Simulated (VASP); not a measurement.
# SrMg (Pm-3m) in VASP: single point with PBEsol

Aim: the single point of SrMg with PBEsol.

Program: VASP 6.6.1. These are calculated values, not measurements. Logs are shortened: lines on timing, memory, paths and dates and some standing lists are left out, and cuts for length are marked.

### Step 1. The cell of the first run

Symmetry: Pm-3m, No. 221, cubic system. The conventional cell has a = 4.132 Å, b = 4.132 Å, c = 4.132 Å, α = 90.00°, β = 90.00°, γ = 90.00°. Around Sr (site symmetry m-3m) lie 8 Mg at 3.58 Å. Mg (site symmetry m-3m) has 8 Sr at 3.58 Å as nearest neighbours.

### Step 2. Single point, PBEsol (cell and atoms relaxed by PAW)

INCAR reads:

```
PREC     = Accurate       # precision mode
ENCUT    = 520            # plane-wave cutoff, eV
EDIFF    = 1E-6           # SCF threshold, eV
ISMEAR   = -1             # smearing method
SIGMA    = 0.08           # smearing width, eV
LREAL    = F              # projectors in reciprocal space
LASPH    = T              # aspherical terms in the spheres
NELM     = 100            # most SCF steps
ALGO     = Normal         # electronic algorithm
ISIF     = 2              # what is computed and relaxed
LWAVE    = F              # write WAVECAR
LCHARG   = F              # write CHGCAR
GGA      = PS             # functional
NBANDS   = 13             # bands
```

KPOINTS reads:

```
regular mesh
0
Gamma
  10 10 10
```

POSCAR reads:

```
SrMg
1.0
    4.1317410692      0.0000000000      0.0000000000
    0.0000000000      4.1317410692      0.0000000000
    0.0000000000      0.0000000000      4.1317410692
Sr Mg
1 1
Direct
    0.5000000000      0.5000000000      0.5000000000
    0.0000000000      0.0000000000      0.0000000000
```

Potentials or basis: VASP PAW PBE potentials, release 64 (Sr_sv, Mg).

The run is started by

```bash
$ cat potpaw_PBE.64/Sr_sv/POTCAR potpaw_PBE.64/Mg/POTCAR > POTCAR
$ mpirun -np 1 vasp_std > vasp.out
```

OUTCAR:

```text
PREC = Accurate
   ENCUT = 520
   EDIFF = 1E-6
   ISMEAR = -1
   LREAL = F
   LASPH = T
   NELM = 100
   ISIF = 2
   GGA = PS

 ion  position               nearest neighbor table
   1  0.500  0.500  0.500-   2 3.58   2 3.58   2 3.58   2 3.58   2 3.58   2 3.58   2 3.58   2 3.58

   2  0.000  0.000  0.000-   1 3.58   1 3.58   1 3.58   1 3.58   1 3.58   1 3.58   1 3.58   1 3.58

  LATTYP: Found a simple cubic cell.
 ALAT       =     4.1317410692

  Lattice vectors:

 A1 = (   4.1317410692,   0.0000000000,   0.0000000000)
 A2 = (   0.0000000000,   4.1317410692,   0.0000000000)
 A3 = (   0.0000000000,   0.0000000000,   4.1317410692)

Analysis of symmetry for initial positions (statically):
=====================================================================
 Subroutine PRICEL returns:
 Original cell was already a primitive cell.

 Routine SETGRP: Setting up the symmetry group for a
 simple cubic supercell.

 Subroutine GETGRP returns: Found 48 space group operations
 (whereof 48 operations were pure point group operations)
 out of a pool of 48 trial point group operations.

The static configuration has the point symmetry O_h .

Analysis of symmetry for dynamics (positions and initial velocities):
=====================================================================
 Subroutine PRICEL returns:
 Original cell was already a primitive cell.

 Routine SETGRP: Setting up the symmetry group for a
 simple cubic supercell.

 Subroutine GETGRP returns: Found 48 space group operations
 (whereof 48 operations were pure point group operations)
 out of a pool of 48 trial point group operations.

The dynamic configuration has the point symmetry O_h .

 Subroutine INISYM returns: Found 48 space group operations
 (whereof 48 operations are pure point group operations),
 and found     1 'primitive' translations

----------------------------------------------------------------------------------------

                                     Primitive cell

  volume of cell :      70.5341

  direct lattice vectors                    reciprocal lattice vectors
     4.131741069  0.000000000  0.000000000     0.242028719  0.000000000  0.000000000
     0.000000000  4.131741069  0.000000000     0.000000000  0.242028719  0.000000000
     0.000000000  0.000000000  4.131741069     0.000000000  0.000000000  0.242028719

  length of vectors
     4.131741069  4.131741069  4.131741069     0.242028719  0.242028719  0.242028719

  position of ions in fractional coordinates (direct lattice)
     0.500000000  0.500000000  0.500000000
     0.000000000  0.000000000  0.000000000
[... 89 lines left out ...]
   NUPDOWN=      -1.0000    fix difference up-down
   EMIN   =  10.00;   EMAX   =-10.00  energy-range for DOS
   EFERMI =   0.00;   METHOD = LEGACY
   ISMEAR =    -1;   SIGMA  =   0.08  broadening in eV -4-tet -1-fermi 0-gaus
   EFERMI_NEDOS =   21; number of points for ismear=-14 and -15
   IALGO  =     38    algorithm
   IMIX   =      4    mixing-type and parameters
     AMIX     =   0.40;   BMIX     =  1.00
     AMIX_MAG =   1.60;   BMIX_MAG =  1.00
  volume/ion in A,a.u.               =      35.27       237.99
  Fermi-wavevector in a.u.,A,eV,Ry     =   0.907129  1.714224 11.195991  0.822882
  Thomas-Fermi vector in A             =   2.030899
   LORBIT       =      0    0 simple, 1 ext, 2 COOP (PROOUT), +10 PAW based schemes
   GGA     = PS    functional components
   LHFCALC =     F    Hartree Fock is set to
   AEXX    =    0.0000 exact exchange contribution
   IVDW    =     0    specifies the selected vdW correction
   LEPSILON=     F    determine dielectric tensor
   LRPA    =     F    only Hartree local field effects (RPA)
 non-spin polarized calculation
  energy-cutoff  :      520.00
  volume of cell :       70.53
 maximum number of plane-waves:      1935
 NGX is ok and might be reduce to    32
   NGX = 15   NGY = 15   NGZ = 15

 number of electron      12.0000000 magnetization

 Free energy of the ion-electron system (eV)
  ---------------------------------------------------
  ext. energy  EPLUGINS =         0.00000000
  ---------------------------------------------------
  free energy    TOTEN  =        -3.70600749 eV

  energy without entropy =       -3.67215070  energy(sigma->0) =       -3.68907910

 E-fermi :   1.9268     XC(G=0):  -8.1330

 val. band max:        1.8887577574   @ k =   0.5000   0.4000   0.2000
 cond. band min:       1.9328454915   @ k =   0.5000   0.5000   0.0000
 fundamental gap:      0.0440877341
 Fermi energy:         1.9268088146

 k-point     1 :       0.0000    0.0000    0.0000
  band No.  band energies     occupation
      1     -33.8696      2.00000
      2     -15.8435      2.00000
      3     -15.8435      2.00000
      4     -15.8435      2.00000
      5      -2.9232      2.00000
      6       2.7605      0.00006
      7       2.7605      0.00006
      8       5.7451      0.00000
      9       5.7451      0.00000
     10       5.7451      0.00000
     11       6.5674      0.00000
     12       6.5674      0.00000
     13       6.5674      0.00000
[... 354 lines left out ...]
  band No.  band energies     occupation
      1     -33.8629      2.00000
      2     -15.9492      2.00000
      3     -15.8486      2.00000
      4     -15.8471      2.00000
      5      -1.8226      2.00000
      6       1.4468      1.99505
      7       3.0830      0.00000
      8       4.2014      0.00000
      9       4.3903      0.00000
     10       5.9817      0.00000
     11       6.5568      0.00000
     12       8.0941      0.00000
     13       8.2173      0.00000

 [... further k-points ...]

------------------------ aborting loop because EDIFF is reached ----------------------------------------

  FORCE on cell =-STRESS in cart. coord.  units (eV):
  Direction    XX          YY          ZZ          XY          YZ          ZX
  --------------------------------------------------------------------------------------
  -------------------------------------------------------------------------------------
  Total        0.0095978      0.0095978      0.0095978     -0.0000000      0.0000000     -0.0000000
  in kB        0.2180143      0.2180143      0.2180143     -0.0000000      0.0000000     -0.0000000
  external PRESSURE =       0.2180143 kB  Pullay stress =       0.0000000 kB

 VOLUME and BASIS-vectors are now :
 -----------------------------------------------------------------------------
  energy-cutoff  :      520.00
  volume of cell :       70.53
      direct lattice vectors                 reciprocal lattice vectors
     4.131741069  0.000000000  0.000000000     0.242028719  0.000000000  0.000000000
     0.000000000  4.131741069  0.000000000     0.000000000  0.242028719  0.000000000
     0.000000000  0.000000000  4.131741069     0.000000000  0.000000000  0.242028719

 POSITION                                       TOTAL-FORCE (eV/Angst)
 -----------------------------------------------------------------------------------
      2.06587      2.06587      2.06587         0.000000      0.000000      0.000000
      0.00000      0.00000      0.00000         0.000000      0.000000      0.000000
 -----------------------------------------------------------------------------------
    total drift:                                0.000000     -0.000000     -0.000000

  FREE ENERGIE OF THE ION-ELECTRON SYSTEM (eV)
  ---------------------------------------------------
  free  energy   TOTEN  =        -3.7060074917 eV

  energy  without entropy=       -3.6721506987  energy(sigma->0) =       -3.68907910
```

OSZICAR:

```text
N       E                     dE             d eps       ncg     rms          rms(c)
DAV:   1     0.462949142003E+02    0.46295E+02   -0.55784E+03  1480   0.758E+02
DAV:   2    -0.590471549413E+00   -0.46885E+02   -0.45569E+02  1815   0.161E+02
DAV:   3    -0.364770562078E+01   -0.30572E+01   -0.30382E+01  2570   0.313E+01
DAV:   4    -0.373031295929E+01   -0.82607E-01   -0.82574E-01  1796   0.386E+00
DAV:   5    -0.373165566003E+01   -0.13427E-02   -0.13426E-02  2207   0.435E-01    0.159E+01
DAV:   6    -0.371435639015E+01    0.17299E-01   -0.17798E-02  1744   0.108E+00    0.879E+00
DAV:   7    -0.370642276618E+01    0.79336E-02   -0.26326E-02  1738   0.133E+00    0.399E-01
DAV:   8    -0.370598410035E+01    0.43867E-03   -0.21478E-03  2241   0.273E-01    0.109E-01
DAV:   9    -0.370600066922E+01   -0.16569E-04   -0.35210E-05  1919   0.437E-02    0.235E-02
DAV:  10    -0.370600759381E+01   -0.69246E-05   -0.91686E-06  2240   0.177E-02    0.973E-03
DAV:  11    -0.370600749171E+01    0.10210E-06   -0.98617E-08  1183   0.242E-03
   1 F= -.37060075E+01 E0= -.36890791E+01  d E =-.338568E-01
```

Run time: 35 s. Hardware: 1 thread of Intel Xeon Platinum 8375C at 2.90GHz (Ice Lake), shared host; peak memory 0.21 GiB.

What came out:

* Free energy: -3.7060 eV
* Pressure: 0.0 GPa
* Band gap on the k mesh: none (metal or under the smearing width)

Levels at points of the mesh, in eV from the Fermi level:
```tsv
k point	band 3	band 4	band 5	band 6	band 7	band 8	band 9	band 10
(0.00, 0.00, 0.00)	-17.77	-17.77	-4.85	0.83	0.83	3.82	3.82	3.82
(0.50, 0.00, 0.00)	-17.76	-17.76	-2.64	-2.28	1.71	2.25	2.25	4.99
(0.50, 0.50, 0.00)	-17.91	-17.74	-2.15	0.01	0.01	0.34	3.11	3.11
(0.50, 0.50, 0.50)	-17.89	-17.89	-0.55	-0.55	-0.55	0.70	3.21	3.21
```

Caveat: the PAW data sets were made with another functional, which shifts forces and pressure a little.
